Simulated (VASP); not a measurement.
# Ti8Bi4O21 (a cell with a defect) (V_O hop (2.6 A)) in VASP: notebook, part 2 of 3

VASP 6.6.1. Earlier steps stand in the parts before.

## 3. Single point, PBEsol

INCAR

```
PREC = Accurate
ENCUT = 520
EDIFF = 1E-7
ISMEAR = 0
SIGMA = 0.01
LREAL = Auto
LASPH = True
NELM = 60
ALGO = Normal
ISIF = 2
LWAVE = False
LCHARG = True
GGA = PS
LELF = True
LVHAR = True
NELECT = 280.0
NBANDS = 163
```

KPOINTS

```
Automatic mesh
0
Gamma
  1 1 1
  0.25 0.25 0.25
```

POSCAR

```
Ti8Bi4O21
1.0
    0.0000000000     -7.5311392200      0.0000000000
   -7.3371403700     -1.8827848000      0.0057285300
   -0.4549366300     -1.8827848000     -7.4358350600
Ti Bi O
8 4 21
Direct
    0.1795039112      0.7011560780      0.5264786755
    0.3150496760      0.2968641018      0.4692728613
    0.1816397907      0.0966706200      0.2289419772
    0.3113852234      0.9185250997      0.7964810611
    0.7224453074      0.6829276865      0.5033947286
    0.8171554151      0.2714602324      0.4713473389
    0.6749222383      0.1019198832      0.2214275650
    0.8481308601      0.8966659811      0.7958181603
    0.4370694574      0.3511210079      0.8601481011
    0.0565828201      0.6302337403      0.1361565049
    0.9119146862      0.3660706406      0.8626505288
    0.5405766202      0.6446111020      0.1413710317
    0.1314616540      0.3615762056      0.0421061384
    0.3539680648      0.6295836255      0.9584094498
    0.2423015936      0.8817573878      0.3667527792
    0.2940142334      0.1448123694      0.6846169288
    0.2381598790      0.5373001706      0.3360385108
    0.2884986125      0.4869772037      0.6434806077
    0.1076834091      0.8452267758      0.7511804474
    0.4030239699      0.1722647937      0.2416425068
    0.0794737867      0.2507749153      0.4486586301
    0.3145927331     -0.0193979985      0.0182307538
    0.6555962811      0.3640292006      0.0573281076
    0.8009476039      0.6651805469      0.9259046834
    0.6944430150      0.8687520773      0.3175454610
    0.7699838391      0.0839027150      0.6458416036
    0.8029417553      0.5143078876      0.3223983868
    0.7137429986      0.4476331070      0.6573158549
    0.5031660407      0.7879619273      0.6467312447
    0.9173801542      0.1264305857      0.2536486146
    0.9239966958      0.7226784328      0.5740907175
    0.5798999933      0.2725441124      0.4178594942
    0.7905753810      0.0281598355     -0.0130318498
```

Potentials or basis: VASP PAW PBE potentials, release 64 (Ti_sv, Bi_d, O).

The run is started by

```console
> cat potpaw_PBE.64/Ti_sv/POTCAR potpaw_PBE.64/Bi_d/POTCAR potpaw_PBE.64/O/POTCAR > POTCAR
> mpirun -np 1 vasp_std > vasp.out
```

OUTCAR:

```text
PREC = Accurate
   ENCUT = 520
   EDIFF = 1E-7
   ISMEAR = 0
   LREAL = Auto
   LASPH = True
   NELM = 60
   ISIF = 2
   GGA = PS
   NELECT = 280.0

 ion  position               nearest neighbor table
   1  0.180  0.701  0.526-  15 1.80  31 1.84  18 1.86  17 1.93  19 2.04
   2  0.315  0.297  0.469-  16 1.90  32 1.90  21 1.94  20 1.97  17 2.01  18 2.02
   3  0.182  0.097  0.229-  15 1.86  22 1.87  30 1.91  20 1.92  21 2.05  13 2.33
   4  0.311  0.919  0.796-  29 1.77  16 1.81  22 1.83  19 1.87  14 2.38
   5  0.722  0.683  0.503-  29 1.80  31 1.83  27 1.88  25 1.90  28 2.03  10 3.28
   6  0.817  0.271  0.471-  26 1.87  21 1.91  32 1.93  28 1.95  30 1.99  27 2.04
   7  0.675  0.102  0.221-  25 1.82  33 1.88  20 1.96  30 1.96  32 1.98  23 2.22
   8  0.848  0.897  0.796-  33 1.78  26 1.79  19 1.85  24 1.98  31 2.15
   9  0.437  0.351  0.860-  14 2.21  18 2.24  13 2.37  28 2.49  23 2.52  16 2.73  10 3.50  12 3.61
                            11 3.61  11 3.92
  10  0.057  0.630  0.136-  13 2.13  17 2.24  14 2.32  27 2.38  24 2.75   5 3.28   9 3.50  11 3.58
                            12 3.68  12 3.85
  11  0.912  0.366  0.863-  23 2.14  24 2.28  28 2.36  13 2.39  33 2.91  12 3.47  10 3.58   9 3.61
                             9 3.92
  12  0.541  0.645  0.141-  23 2.19  14 2.25  24 2.26  27 2.62  17 2.66  15 2.84  22 2.89  25 2.89
                            11 3.47   9 3.61  10 3.68  10 3.85
  13  0.131  0.362  0.042-  10 2.13   3 2.33   9 2.37  11 2.39
  14  0.354  0.630  0.958-   9 2.21  12 2.25  10 2.32   4 2.38
  15  0.242  0.882  0.367-   1 1.80   3 1.86  12 2.84
  16  0.294  0.145  0.685-   4 1.81   2 1.90   9 2.73
  17  0.238  0.537  0.336-   1 1.93   2 2.01  10 2.24  12 2.66
  18  0.288  0.487  0.643-   1 1.86   2 2.02   9 2.24
  19  0.108  0.845  0.751-   8 1.85   4 1.87   1 2.04
  20  0.403  0.172  0.242-   3 1.92   7 1.96   2 1.97
  21  0.079  0.251  0.449-   6 1.91   2 1.94   3 2.05
  22  0.315  0.981  0.018-   4 1.83   3 1.87  12 2.89
  23  0.656  0.364  0.057-  11 2.14  12 2.19   7 2.22   9 2.52
  24  0.801  0.665  0.926-   8 1.98  12 2.26  11 2.28  10 2.75
  25  0.694  0.869  0.318-   7 1.82   5 1.90  12 2.89
  26  0.770  0.084  0.646-   8 1.79   6 1.87
  27  0.803  0.514  0.322-   5 1.88   6 2.04  10 2.38  12 2.62
  28  0.714  0.448  0.657-   6 1.95   5 2.03  11 2.36   9 2.49
  29  0.503  0.788  0.647-   4 1.77   5 1.80
[... 214 lines left out ...]
   LEPSILON=     F    determine dielectric tensor
   LRPA    =     F    only Hartree local field effects (RPA)
 non-spin polarized calculation
 Gauss-broadening in eV      SIGMA  =   0.01
  energy-cutoff  :      520.00
  volume of cell :      410.90
 maximum number of plane-waves:     11075
 NGX is ok and might be reduce to    56
   NGX = 27   NGY = 29   NGZ = 29

 number of electron     280.0000012 magnetization

 Free energy of the ion-electron system (eV)
  ---------------------------------------------------
  ext. energy  EPLUGINS =         0.00000000
  ---------------------------------------------------
  free energy    TOTEN  =      -290.13144694 eV

  energy without entropy =     -290.13144694  energy(sigma->0) =     -290.13144694

 E-fermi :   4.6069     XC(G=0): -11.1274

 val. band max:        4.4630922382   @ k =   0.2500   0.2500   0.2500
 cond. band min:       7.2250716249   @ k =   0.2500   0.2500   0.2500
 fundamental gap:      2.7619793867
 Fermi energy:         4.6069127018

 k-point     1 :       0.2500    0.2500    0.2500
  band No.  band energies     occupation
      1     -51.5266      2.00000
      2     -51.4527      2.00000
      3     -51.4201      2.00000
      4     -51.3109      2.00000
      5     -51.2929      2.00000
      6     -51.2726      2.00000
[... 144 lines left out ...]
    151       8.2034      0.00000
    152       8.2526      0.00000
 [bands above 152 left out]

------------------------ aborting loop because EDIFF is reached ----------------------------------------

  FORCE on cell =-STRESS in cart. coord.  units (eV):
  Direction    XX          YY          ZZ          XY          YZ          ZX
  --------------------------------------------------------------------------------------
  -------------------------------------------------------------------------------------
  Total      -22.0464464    -12.9995384     -9.3224105      2.7071688      1.2548266      6.7820290
  in kB      -85.9629248    -50.6874586    -36.3496983     10.5557214      4.8927870     26.4443091
  external PRESSURE =     -57.6666939 kB  Pullay stress =       0.0000000 kB

 VOLUME and BASIS-vectors are now :
 -----------------------------------------------------------------------------
  energy-cutoff  :      520.00
  volume of cell :      410.90
      direct lattice vectors                 reciprocal lattice vectors
     0.000000000 -7.531139220  0.000000000     0.034097841 -0.132782036  0.031534810
    -7.337140370 -1.882784800  0.005728530    -0.136286371  0.000000000  0.008338225
    -0.454936630 -1.882784800 -7.435835060    -0.000104994  0.000000000 -0.134477463

 POSITION                                       TOTAL-FORCE (eV/Angst)
 -----------------------------------------------------------------------------------
     -5.38399     -3.66324     -3.91079         0.003010     -0.044396     -0.020175
     -2.39162     -3.81515     -3.48773        -0.012944      0.018948     -0.001367
     -0.81344     -1.98101     -1.70182        -0.049360      0.022327      0.039651
     -7.10170     -5.57407     -5.91724         0.046747      0.034138     -0.051206
     -5.23975     -7.67443     -3.73925         0.025764      0.006524     -0.006748
     -2.20617     -7.55266     -3.50331        -0.007794      0.004497      0.018876
[... 25 lines left out ...]
     -2.18979     -5.66719     -3.10557        -0.022875     -0.012804     -0.013380
     -0.65562     -7.86520     -7.33877        -0.040886     -0.021068     -0.029874
 -----------------------------------------------------------------------------------
    total drift:                                0.008323      0.003680      0.043223

  FREE ENERGIE OF THE ION-ELECTRON SYSTEM (eV)
  ---------------------------------------------------
  free  energy   TOTEN  =      -290.1314469403 eV

  energy  without entropy=     -290.1314469403  energy(sigma->0) =     -290.13144694
```

OSZICAR:

```text
N       E                     dE             d eps       ncg     rms          rms(c)
DAV:   1     0.477736828529E+04    0.47774E+04   -0.13516E+05   326   0.211E+03
DAV:   2     0.815105267872E+03   -0.39623E+04   -0.38426E+04   326   0.657E+02
DAV:   3    -0.231051158519E+03   -0.10462E+04   -0.99406E+03   398   0.291E+02
[... 12 lines left out ...]
DAV:  16    -0.290131446686E+03   -0.13638E-04   -0.10603E-04   484   0.457E-02    0.193E-02
DAV:  17    -0.290131445268E+03    0.14188E-05   -0.44279E-05   468   0.269E-02    0.818E-03
DAV:  18    -0.290131446466E+03   -0.11985E-05   -0.10062E-05   460   0.117E-02    0.511E-03
DAV:  19    -0.290131446850E+03   -0.38363E-06   -0.27482E-06   452   0.702E-03    0.281E-03
DAV:  20    -0.290131446940E+03   -0.90509E-07   -0.57098E-07   332   0.318E-03
   1 F= -.29013145E+03 E0= -.29013145E+03  d E =-.832798E-92
```

stdout:

```text
POSCAR found type information on POSCAR TiBiO
 POSCAR found :  3 types and      33 ions
 scaLAPACK will be used
 -----------------------------------------------------------------------------
|                                                                             |
|                                                                             |
|     You enforced a specific xc type in the INCAR file but a different       |
|     I HOPE YOU KNOW WHAT YOU ARE DOING!                                     |
|                                                                             |
 -----------------------------------------------------------------------------

 LDA part: xc-table for (Slater+PW92), standard interpolation
 POSCAR, INCAR and KPOINTS ok, starting setup
 FFT: planning ... GRIDC
 FFT: planning ... GRID_SOFT
 FFT: planning ... GRID
 WAVECAR not read
 entering main loop
 the old and the new charge density differ
 old charge density:   282.00000 new  280.00000
    0.689E+01
```

Run time: 3.5 min. Hardware: 1 thread of Intel Xeon Platinum 8488C (Sapphire Rapids), shared host; peak memory 0.44 GiB.

What came out:

| Quantity | Value |
| --- | --- |
| Free energy | -290.1314 eV |
| Largest force | 0.104 eV/Å |

Forces in eV/Å, atoms in the order of the input:
```
Ti   0.003 -0.044 -0.020
Ti  -0.013  0.019 -0.001
Ti  -0.049  0.022  0.040
Ti   0.047  0.034 -0.051
Ti   0.026  0.007 -0.007
Ti  -0.008  0.004  0.019
Ti  -0.073  0.005  0.023
Ti   0.093  0.044  0.008
Bi   0.044 -0.026  0.009
Bi  -0.061  0.031  0.004
Bi   0.028 -0.033  0.035
Bi  -0.027 -0.004 -0.043
O    0.036  0.002 -0.002
O   -0.021  0.001  0.017
O   -0.009 -0.035  0.018
O   -0.049 -0.005 -0.004
O    0.003  0.004  0.034
O    0.028 -0.019 -0.044
O    0.015 -0.018  0.000
O   -0.003 -0.013  0.029
O   -0.013 -0.013 -0.023
O    0.004 -0.039 -0.029
O    0.022  0.024 -0.020
O    0.012 -0.007 -0.004
O    0.044  0.011  0.004
O   -0.046  0.043  0.025
O    0.025  0.006  0.052
O   -0.015  0.009 -0.038
O    0.018  0.003  0.018
O    0.015  0.014  0.019
O   -0.014  0.008 -0.023
O   -0.023 -0.013 -0.013
O   -0.041 -0.021 -0.030
```

Caveat: the k points lie up to 0.88 Å⁻¹ apart; the cell carries a net charge on a neutralising background, which shifts energy and pressure; the cell is charged against a uniform background, so pressure and absolute levels hang on convention; the PAW data sets were made with another functional, which shifts forces and pressure a little; spin-orbit coupling is left out, which moves the levels of the heavy elements.

[end of part 2 of 3]
